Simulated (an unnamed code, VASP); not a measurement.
# NiHO2 (NiHO2 monolayer) in two plane-wave programs, part 2 of 3

One calculation is typed for both programs; each brings its own data sets. How far apart do they land? The cell is taken from a series of runs on this material, whose earlier steps may have relaxed, scaled, displaced or heated it; both programs get it as it stands.

VASP 6.6.1 and the unnamed code.

So far: The structure; the unnamed code: single point, PBEsol, DFT+U, pair 1.

## Step 3: VASP: single point, PBEsol, DFT+U, pair 1

Level of this step: PBEsol, DFT+U (Ni d 2.4 eV), spin-polarised from a ferrimagnetic start; plane waves and PAW (Ni, O, H) (VASP).

The same cell, functional, mesh and smearing now go to VASP, with its own data sets.

Lines of VASP's logs that name or quote its potential files are left out.

The input, INCAR:

```
SYSTEM = NiHO2
PREC = Accurate
ENCUT = 520
EDIFF = 1E-06
NELM = 200
ISMEAR = -1
SIGMA = 0.05
LREAL = .FALSE.
ALGO = Normal
GGA = PS
NBANDS = 53
ISPIN = 2
MAGMOM = 1.01 0.95 -1.06 -0.06 -0.13 0.06 0.03 0.01 -0.01 0 0 -0
LDAU = .TRUE.
LDAUTYPE = 2
LDAUL = 2 -1 -1
LDAUU = 2.4 0 0
LDAUJ = 0 0 0
LDAUPRINT = 1
LASPH = .TRUE.
LMAXMIX = 4
LORBIT = 11
LWAVE = .FALSE.
LCHARG = .FALSE.
ISIF = 2
GGA_COMPAT = .FALSE.
KPAR = 2
```

The input, POSCAR:

```
NiHO2
1.0
    2.9785591380      0.0000002890      0.0000000000
   -4.4678394570      7.7385232080      0.0000000000
    0.0000000000      0.0000000000     17.9903920000
Ni O H
3 6 3
Direct
    0.6666670000      0.1111110000      0.4720140000
    0.6666670000      0.4444443333      0.4720140000
    0.6666670000      0.7777776667      0.4720140000
    0.0000003335      0.3333332223      0.4168890000
    0.0000003335      0.6666665557      0.4168890000
    0.0000003335      0.9999998890      0.4168890000
    0.3333336665      0.2222221110      0.5284540000
    0.3333336665      0.5555554443      0.5284540000
    0.3333336665      0.8888887777      0.5284540000
    0.3333336665      0.2222221110      0.5831110000
    0.3333336665      0.5555554443      0.5831110000
    0.3333336665      0.8888887777      0.5831110000
```

The input, KPOINTS:

```
Automatic mesh
0
Gamma
15 5 1
0 0 0
```

Potentials, in the order of the species: Ni, O and H (PBE family, release 64).

The run is started by

```console
mpirun -np 2 vasp_std
```

Numbers of over 12 decimals in the logs are rounded to 6 here.

The program printed:

```text
[banner, memory and clock lines left out]
running    2 mpi-ranks, on    1 nodes
 distrk:  each k-point on    1 cores,    2 groups
 distr:  one band on    1 cores,    1 groups

 POSCAR found type information on POSCAR NiO H
 POSCAR found :  3 types and      12 ions
|                                                                             |
|               ----> ADVICE to this user running VASP <----                  |
|                                                                             |
|     You enforced a specific xc type in the INCAR file but a different       |
|     [... a line on the potential file left out ...]
|     I HOPE YOU KNOW WHAT YOU ARE DOING!                                     |
|                                                                             |

 LDA part: xc-table for (Slater+PW92), standard interpolation
 POSCAR, INCAR and KPOINTS ok, starting setup
 FFT: planning ... GRIDC
 FFT: planning ... GRID_SOFT
 FFT: planning ... GRID
 WAVECAR not read
 entering main loop
       N       E                     dE             d eps       ncg     rms          rms(c)
DAV:   1     0.632161511032E+03    0.63216E+03   -0.27782E+04  5096   0.109E+03
DAV:   2     0.469154169441E+02   -0.58525E+03   -0.53119E+03  6101   0.284E+02
DAV:   3    -0.739305338930E+02   -0.12085E+03   -0.11809E+03  5964   0.143E+02
DAV:   4    -0.781057597735E+02   -0.41752E+01   -0.41512E+01  6008   0.326E+01
DAV:   5    -0.782009895792E+02   -0.95230E-01   -0.95156E-01  6377   0.506E+00    0.376E+01
DAV:   6    -0.834876044834E+02   -0.52866E+01   -0.12508E+02  7938   0.132E+02    0.608E+01
DAV:   7    -0.643647695217E+02    0.19123E+02   -0.37466E+01  6890   0.898E+01    0.157E+01
DAV:   8    -0.646077089194E+02   -0.24294E+00   -0.13941E+01  8131   0.354E+01    0.162E+01
DAV:   9    -0.645265130472E+02    0.81196E-01   -0.20270E+01  8416   0.250E+01    0.165E+01
DAV:  10    -0.639742298900E+02    0.55228E+00   -0.61535E+00  7582   0.326E+01    0.101E+01
DAV:  11    -0.634941141179E+02    0.48012E+00   -0.13129E+00  7987   0.188E+01    0.354E+00
DAV:  12    -0.635174532469E+02   -0.23339E-01   -0.35165E-01  7462   0.514E+00    0.252E+00
DAV:  13    -0.635304349529E+02   -0.12982E-01   -0.12679E-01  7448   0.564E+00    0.291E+00
DAV:  14    -0.635086140396E+02    0.21821E-01   -0.70240E-02  6604   0.424E+00    0.123E+00
[...]
DAV:  32    -0.635320927022E+02   -0.27624E-04   -0.75064E-07  3955   0.471E-03    0.182E-03
DAV:  33    -0.635321132591E+02   -0.20557E-04   -0.42630E-07  3981   0.307E-03    0.105E-03
DAV:  34    -0.635321261214E+02   -0.12862E-04   -0.31033E-07  3993   0.209E-03    0.614E-04
DAV:  35    -0.635321332595E+02   -0.71381E-05   -0.17436E-07  4005   0.171E-03    0.753E-04
DAV:  36    -0.635321365433E+02   -0.32838E-05   -0.55274E-08  4169   0.121E-03    0.619E-04
DAV:  37    -0.635321400504E+02   -0.35072E-05   -0.67455E-08  3863   0.141E-03    0.220E-04
DAV:  38    -0.635321413469E+02   -0.12964E-05   -0.25231E-08  4127   0.689E-04    0.176E-04
DAV:  39    -0.635321418705E+02   -0.52357E-06   -0.60323E-09  4172   0.349E-04
   1 F= -.63532142E+02 E0= -.63502410E+02  d E =-.594646E-01  mag=     0.8810
```

From OUTCAR (step 3):

```text
ion  position               nearest neighbor table
   1  0.667  0.111  0.472-   6 1.99   6 1.99   4 1.99   7 2.00   7 2.00   9 2.00   2 2.98   3 2.98
                             2 2.98   3 2.98
   2  0.667  0.444  0.472-   4 1.99   4 1.99   5 1.99   8 2.00   8 2.00   7 2.00   1 2.98   1 2.98
                             3 2.98   3 2.98
   3  0.667  0.778  0.472-   5 1.99   5 1.99   6 1.99   9 2.00   9 2.00   8 2.00   1 2.98   1 2.98
                             2 2.98   2 2.98
   4  0.000  0.333  0.417-   2 1.99   2 1.99   1 1.99
   5  0.000  0.667  0.417-   3 1.99   3 1.99   2 1.99
   6  0.000  1.000  0.417-   1 1.99   1 1.99   3 1.99
   7  0.333  0.222  0.528-  10 0.98   1 2.00   1 2.00   2 2.00
   8  0.333  0.556  0.528-  11 0.98   2 2.00   2 2.00   3 2.00
   9  0.333  0.889  0.528-  12 0.98   3 2.00   3 2.00   1 2.00
  10  0.333  0.222  0.583-   7 0.98
  11  0.333  0.556  0.583-   8 0.98
  12  0.333  0.889  0.583-   9 0.98

  LATTYP: Found a base centered orthorhombic cell.
 ALAT       =     2.9785591380
 B/A-ratio  =     5.1961524233
 C/A-ratio  =     6.0399646831

 Subroutine GETGRP returns: Found  2 space group operations
 (whereof  2 operations were pure point group operations)

The static configuration has the point symmetry C_1h.

 Found     24 irreducible k-points:

   k-points           NKPTS =     24   k-points in BZ     NKDIM =     24   number of bands    NBANDS=     53

   dimension x,y,z NGX =    24 NGY =   70 NGZ =  140
   dimension x,y,z NGXF=    48 NGYF=  140 NGZF=  280

   ENCUT  =  520.0 eV  38.22 Ry    6.18 a.u.   5.54 16.61 33.45*2*pi/ulx,y,z

   NELECT =      69.0000    total number of electrons

 k-points in reciprocal lattice and weights: Automatic mesh
   0.00000000  0.00000000  0.00000000       0.013
   0.06666667  0.00000000  0.00000000       0.053
   0.13333333  0.00000000  0.00000000       0.053
   0.20000000  0.00000000  0.00000000       0.053
   0.26666667  0.00000000  0.00000000       0.053
   0.33333333  0.00000000  0.00000000       0.027
   0.40000000  0.00000000  0.00000000       0.053
   0.46666667 -0.00000000  0.00000000       0.053
   0.00000000  0.20000000  0.00000000       0.027
[...]
0.40000000  0.40000000  0.00000000       0.027
  -0.26666667  0.40000000  0.00000000       0.027

atom =   1  type =  1  l = 2

 onsite density matrix

spin component  1

  0.9387 -0.0000  0.0000 -0.0314  0.0000
 -0.0000  0.8681  0.0035  0.0000 -0.0550
  0.0000  0.0035  0.9687 -0.0000  0.0058
 -0.0314  0.0000 -0.0000  0.9315  0.0000
  0.0000 -0.0550  0.0058  0.0000  0.9404

spin component  2

  0.7330 -0.0000 -0.0000 -0.2867  0.0000
 -0.0000  0.6089 -0.0012 -0.0000 -0.2871
 -0.0000 -0.0012  0.9576  0.0000 -0.0051
 -0.2867 -0.0000  0.0000  0.5697  0.0000
  0.0000 -0.2871 -0.0051  0.0000  0.7347

 occupancies and eigenvectors

  o =  0.3532  v =  0.0000  0.0000  0.0000  0.0000  0.0000 -0.6025 -0.0000 -0.0000 -0.7981  0.0000      0.0000  0.0000  0.0000  0.0000  0.0000  0.0000  0.0000  0.0000  0.0000  0.0000
  o =  0.3778  v =  0.0000  0.0000  0.0000  0.0000  0.0000  0.0000  0.7791  0.0071 -0.0000  0.6269      0.0000  0.0000  0.0000  0.0000  0.0000  0.0000  0.0000  0.0000  0.0000  0.0000
  o =  0.8382  v =  0.0000  0.8787 -0.0444 -0.0000  0.4754  0.0000  0.0000  0.0000  0.0000  0.0000      0.0000  0.0000  0.0000  0.0000  0.0000  0.0000  0.0000  0.0000  0.0000  0.0000
  o =  0.9035  v = -0.6662 -0.0000 -0.0000 -0.7458  0.0000  0.0000  0.0000  0.0000  0.0000  0.0000      0.0000  0.0000  0.0000  0.0000  0.0000  0.0000  0.0000  0.0000  0.0000  0.0000
  o =  0.9494  v =  0.0000  0.0000  0.0000  0.0000  0.0000  0.7981 -0.0000  0.0000 -0.6025 -0.0000      0.0000  0.0000  0.0000  0.0000  0.0000  0.0000  0.0000  0.0000  0.0000  0.0000
  o =  0.9565  v =  0.0000  0.0000  0.0000  0.0000  0.0000  0.0000 -0.2123  0.9438  0.0000  0.2532      0.0000  0.0000  0.0000  0.0000  0.0000  0.0000  0.0000  0.0000  0.0000  0.0000
  o =  0.9661  v =  0.0000  0.3379  0.7614 -0.0000 -0.5533  0.0000  0.0000  0.0000  0.0000  0.0000      0.0000  0.0000  0.0000  0.0000  0.0000  0.0000  0.0000  0.0000  0.0000  0.0000
  o =  0.9667  v =  0.7458 -0.0000 -0.0000 -0.6662 -0.0000  0.0000  0.0000  0.0000  0.0000  0.0000      0.0000  0.0000  0.0000  0.0000  0.0000  0.0000  0.0000  0.0000  0.0000  0.0000
[...]
o =  0.9698  v =  0.0000  0.0000  0.0000  0.0000  0.0000  0.0000 -0.3468 -0.5974  0.0000  0.7231      0.0000  0.0000  0.0000  0.0000  0.0000  0.0000  0.0000  0.0000  0.0000  0.0000
  o =  0.9703  v =  0.0000  0.0000  0.0000  0.0000  0.0000 -0.0000  0.4472 -0.7830 -0.0000 -0.4324      0.0000  0.0000  0.0000  0.0000  0.0000  0.0000  0.0000  0.0000  0.0000  0.0000
  o =  0.9718  v =  0.0000  0.0000  0.0000  0.0000  0.0000  0.7957 -0.0000 -0.0000 -0.6057 -0.0000      0.0000  0.0000  0.0000  0.0000  0.0000  0.0000  0.0000  0.0000  0.0000  0.0000

 average (electrostatic) potential at core
       1 -94.1473       2 -94.2429       3 -94.1193       4 -77.5642       5 -77.5698
       6 -77.5922       7 -79.2691       8 -79.2965       9 -79.2301      10 -42.9955
      11 -43.0295      12 -42.9696

 E-fermi :  -2.8285

 spin component 1
 k-point     1 :       0.0000    0.0000    0.0000
  band No.  band energies     occupation
    ...
     30      -4.5648      1.00000
     31      -4.5511      1.00000
     32      -4.0582      1.00000
     33      -3.8079      1.00000
     34      -3.1593      0.99866
     35      -2.5804      0.00696
     36      -2.4569      0.00059
     37      -2.2791      0.00002
     38      -1.5313      0.00000
     39      -1.1711      0.00000
    ...

 k-point     2 :       0.0667    0.0000    0.0000
  band No.  band energies     occupation
    ...
     30      -4.5495      1.00000
     31      -4.4048      1.00000
     32      -4.0262      1.00000
     33      -3.7528      1.00000
     34      -3.1378      0.99795
     35      -2.5915      0.00866
     36      -2.5264      0.00237
     37      -2.3809      0.00013
     38      -1.4370      0.00000
     39      -1.1763      0.00000
    ...

 k-point     3 :       0.1333    0.0000    0.0000
  band No.  band energies     occupation
    ...
     30      -4.5059      1.00000
     31      -4.2688      1.00000
     32      -3.9700      1.00000
     33      -3.6812      1.00000
     34      -3.0706      0.99218
     35      -2.7400      0.14563
     36      -2.6761      0.04534
     37      -2.5399      0.00310
     38      -1.2837      0.00000
     39      -1.0989      0.00000
    ...

 k-point     4 :       0.2000    0.0000    0.0000
  band No.  band energies     occupation
    ...
     32      -3.9978      1.00000
     33      -3.7095      1.00000
     34      -3.0404      0.98577
     35      -2.9655      0.93935
     36      -2.8383      0.54894
     37      -2.5569      0.00436
     38      -1.2386      0.00000
     39      -1.0791      0.00000
     40      -0.5511      0.00000
     41       0.2943      0.00000
    ...

 k-point     5 :       0.2667    0.0000    0.0000
  band No.  band energies     occupation
    ...
     31      -4.3513      1.00000
     32      -4.1925      1.00000
     33      -3.8289      1.00000
     34      -3.1308      0.99764
     35      -3.0721      0.99240
     36      -2.8077      0.39762
     37      -2.5394      0.00308
     38      -1.1873      0.00000
     39      -1.1110      0.00000
     40       0.0234      0.00000
    ...

 k-point     6 :       0.3333    0.0000    0.0000
  band No.  band energies     occupation
    ...
     31      -4.4994      1.00000
     32      -4.3618      1.00000
     33      -3.9547      1.00000
     34      -3.1375      0.99794
     35      -3.0972      0.99539
     36      -2.7813      0.28031
     37      -2.5127      0.00181
     38      -1.1465      0.00000
     39      -1.1015      0.00000
     40       0.7176      0.00000
    ...

  Total       -5.6957677     -7.5424177     -6.2436570      0.0000002      0.8197326     -0.0000001
  in kB      -22.0068499    -29.1417881    -24.1237408      0.0000007      3.1672171     -0.0000003
  external PRESSURE =     -25.0907929 kB  Pullay stress =       0.0000000 kB

  energy-cutoff  :      520.00
  volume of cell :      414.67
      direct lattice vectors                 reciprocal lattice vectors
     2.978559138  0.000000289  0.000000000     0.335732781  0.193835455  0.000000000
    -4.467839457  7.738523208  0.000000000    -0.000000013  0.129223615  0.000000000
     0.000000000  0.000000000 17.990392000     0.000000000  0.000000000  0.055585226

 POSITION                                       TOTAL-FORCE (eV/Angst)
 -----------------------------------------------------------------------------------
      1.48928      0.85984      8.49172         0.000000     -0.161012     -1.679431
      0.00000      3.43934      8.49172        -0.000000      0.157191     -1.664829
     -1.48928      6.01885      8.49172         0.000000     -0.067367     -1.435418
     -1.48928      2.57951      7.50000         0.000000     -0.041578      1.745992
     -2.97856      5.15901      7.50000         0.000000     -0.240155      1.553488
     -4.46784      7.73852      7.50000         0.000000     -0.001422      1.555270
      0.00000      1.71967      9.50709        -0.000000      0.152630      0.243803
     -1.48928      4.29918      9.50709         0.000000     -0.007137      0.276891
     -2.97856      6.87869      9.50709        -0.000000      0.025188      0.338095
      0.00000      1.71967     10.49040        -0.000000      0.048125     -0.283230
     -1.48928      4.29918     10.49040        -0.000000      0.056802     -0.336266
     -2.97856      6.87869     10.49040        -0.000000      0.078735     -0.314365
 -----------------------------------------------------------------------------------
    total drift:                               -0.010545     -0.000092     -0.001181

  FREE ENERGIE OF THE ION-ELECTRON SYSTEM (eV)
  ---------------------------------------------------
  free  energy   TOTEN  =       -63.5321418705 eV

  energy  without entropy=      -63.4726772296  energy(sigma->0) =      -63.50240955

 total charge
# of ion       s       p       d       tot
------------------------------------------
    1        0.401   0.536   8.223   9.160
    2        0.401   0.535   8.217   9.154
    3        0.400   0.535   8.224   9.160
    4        1.586   3.236   0.000   4.821
    5        1.585   3.236   0.000   4.822
    6        1.585   3.236   0.000   4.821
    7        1.560   3.521   0.000   5.081
    8        1.557   3.524   0.000   5.081
    9        1.559   3.523   0.000   5.082
   10        0.613   0.112   0.000   0.725
   11        0.611   0.112   0.000   0.724
   12        0.612   0.112   0.000   0.724
--------------------------------------------------
tot         12.471  22.220  24.664  59.355

 magnetization (x)
# of ion       s       p       d       tot
------------------------------------------
    1        0.002  -0.001   1.045   1.046
    2        0.004   0.000   0.961   0.966
    3       -0.002   0.002  -1.082  -1.082
    4        0.005  -0.053   0.000  -0.048
    5       -0.004  -0.142   0.000  -0.145
    6        0.002   0.075   0.000   0.077
    7        0.020   0.038   0.000   0.058
    8        0.007   0.004   0.000   0.011
    9       -0.010  -0.009   0.000  -0.019
   10        0.005   0.001   0.000   0.005
   11        0.003   0.000   0.000   0.003
   12       -0.003  -0.000   0.000  -0.003
--------------------------------------------------
tot          0.030  -0.084   0.924   0.870

[... 6 further parts left out ...]
```

The magnetic state follows from one typed start and may not be the lowest.

## Step 4: Side by side

Known differences besides the potentials themselves: VASP starts from the moments at which the unnamed code ended; U acts on the PAW sphere in VASP and on atomic orbitals in the unnamed code, so only states and trends compare; the data sets hold 93 valence electrons in the unnamed code (on its default PAW (the set named soft_2) files) and 69 in VASP; the cutoff is 420 eV in the unnamed code and 520 eV in VASP; the unnamed code makes its cores anew for this functional, VASP keeps those of its PBE data sets; site moments are counted in spheres of each program's own size. Total energies have different zeros and are not compared.

Both answers:

| quantity | unnamed code | VASP | difference |
| --- | --- | --- | --- |
| total moment (μB) | 0.87 | 0.88 | -0.02 |
| moment on Ni3 (μB) | -1.06 | -1.08 | +0.02 |
| moment on Ni1 (μB) | 1.01 | 1.05 | -0.03 |
| moment on Ni2 (μB) | 0.95 | 0.97 | -0.02 |
| moment on O5 (μB) | -0.13 | -0.14 | +0.01 |
| moment on O6 (μB) | 0.06 | 0.08 | -0.01 |
| moment on O7 (μB) | 0.03 | 0.06 | -0.03 |
| moment on O4 (μB) | -0.06 | -0.05 | -0.01 |

Where the cell holds vacuum, a pressure given here is an average over it and none of the material.

## Step 5: unnamed code: single point, PBEsol, DFT+U, pair 2

With cell and atoms fixed, the geometry can't cause a difference; cores, projectors, grids and the points listed under the comparison can.

The cell is taken from a series of runs on this material, whose earlier steps may have relaxed, scaled, displaced or heated it; both programs get it as it stands.

The input, input.yaml:

```yaml
crystal:
  lattice:
    - [2.978559138, 2.89e-07, 0.0]
    - [-4.467839457, 7.738523208, 0.0]
    - [0.0, 0.0, 17.990392]
  atoms:
    - { symbol: Ni, position: [0.666667, 0.111111, 0.472014], spin: 2.0 }
    - { symbol: Ni, position: [0.666667, 0.444444333, 0.472014], spin: 2.0 }
    - { symbol: Ni, position: [0.666667, 0.777777667, 0.472014], spin: 2.0 }
    - { symbol: O, position: [3.33e-07, 0.333333222, 0.416889] }
    - { symbol: O, position: [3.33e-07, 0.666666556, 0.416889] }
    - { symbol: O, position: [3.33e-07, 0.999999889, 0.416889] }
    - { symbol: O, position: [0.333333667, 0.222222111, 0.528454] }
    - { symbol: O, position: [0.333333667, 0.555555444, 0.528454] }
    - { symbol: O, position: [0.333333667, 0.888888778, 0.528454] }
    - { symbol: H, position: [0.333333667, 0.222222111, 0.583111] }
    - { symbol: H, position: [0.333333667, 0.555555444, 0.583111] }
    - { symbol: H, position: [0.333333667, 0.888888778, 0.583111] }
magnetization:
  spin_polarized: true
kpoints:
  mp_grid: { grid: [15, 5, 1] }
hamiltonian:
  xc: pbesol
  hubbard:
    sites:
      - { species: Ni, l: d, u_eff: 3.6 }
      - { site: 0, l: d, u_eff: 3.6, starting_ns: [{ spin: up, occupation_matrix: ni1_major }, { spin: down, occupation_matrix: ni1_minor }] }
      - { site: 1, l: d, u_eff: 3.6, starting_ns: [{ spin: up, occupation_matrix: ni1_major }, { spin: down, occupation_matrix: ni1_minor }] }
      - { site: 2, l: d, u_eff: 3.6, starting_ns: [{ spin: up, occupation_matrix: ni1_major }, { spin: down, occupation_matrix: ni1_minor }] }
    projectors: ortho-atomic
    occupation_matrices:
      ni1_major:
        matrix:
          - [0.995, 0.0, 0.0, 0.0, 0.0]
          - [0.0, 0.922, 0.0, 0.0, 0.052]
          - [0.0, 0.0, 0.922, 0.052, 0.0]
          - [0.0, 0.0, 0.052, 0.949, 0.0]
          - [0.0, 0.052, 0.0, 0.0, 0.949]
      ni1_minor:
        matrix:
          - [0.994, 0.0, 0.0, 0.0, 0.0]
          - [0.0, 0.564, 0.0, 0.0, 0.332]
          - [0.0, 0.0, 0.564, 0.332, 0.0]
          - [0.0, 0.0, 0.332, 0.738, 0.0]
          - [0.0, 0.332, 0.0, 0.0, 0.738]
scf:
  occupations: { method: fermi_dirac, width: 0.05 }
output:
  eigenvalues: true
```

The run is started by

```console
dft run input.yaml --threads 4 --pin off --max-ram 8192MiB --backend cpu --events-out ev --progress --plain --runs-dir out
```

The program printed:

```text
[...]
Crystal: 12 atoms, lattice volume = 414.672 Å³
Basis set: ecut = 420 eV, 8005 PW (Γ)
Bands: 62, of which v1, the nominal top of the filled ones, is band 47 counted from 1 (46 counted from 0)
Symmetry: 6 space group operations
[...]
k-points: 24 of 75 (time reversal used)
[...]
Starting moments: Σ|m| = 6 μB on 3 of 12 sites
[...]
k-point 1 ↑: bands = [... 43 lower, -3.3468, -3.0070, -2.2442, -2.1408, -1.4291, -1.4095, -1.3175, -1.1927, ... 11 higher]
  k-point 2 ↑: bands = [... 43 lower, -2.9814, -2.9211, -2.1051, -2.0965, -1.7045, -1.4225, -1.3509, -1.2672, ... 11 higher]
  k-point 23 ↓: bands = [... 43 lower, -3.1413, -3.0967, -0.0331, -0.0331, 0.0048, 0.1211, 0.3832, 0.3832, ... 11 higher]
Occupation matrices written to <dir>
[key lines of the parts left out:]
SCF converged after 19 iterations
Magnetization: 3.0000 μB (48.0000 up, 45.0000 down)
Free energy (F): -20814.984817 eV
Fermi energy:    -1.909656 eV
```

Wall time 54 s (4 threads of Arm Neoverse V1, shared host); peak memory 1.5 GiB.

(Part 2 of 3 ends here.)

[Lines on the potential files, build, host, timing and source positions are cut from VASP's logs without a mark.]

[Logs are printed without paths, hosts, clocks, repeated set-up lines and the standing remarks that a program may print on its own settings, such as how far it seeks lower states.]

[Hosts, paths, dates, database ids (printed as entryN), source tags and the programs' standing remarks are cut or masked in the printed files.]

[VASP runs that did not converge can be left out without a line of their own.]
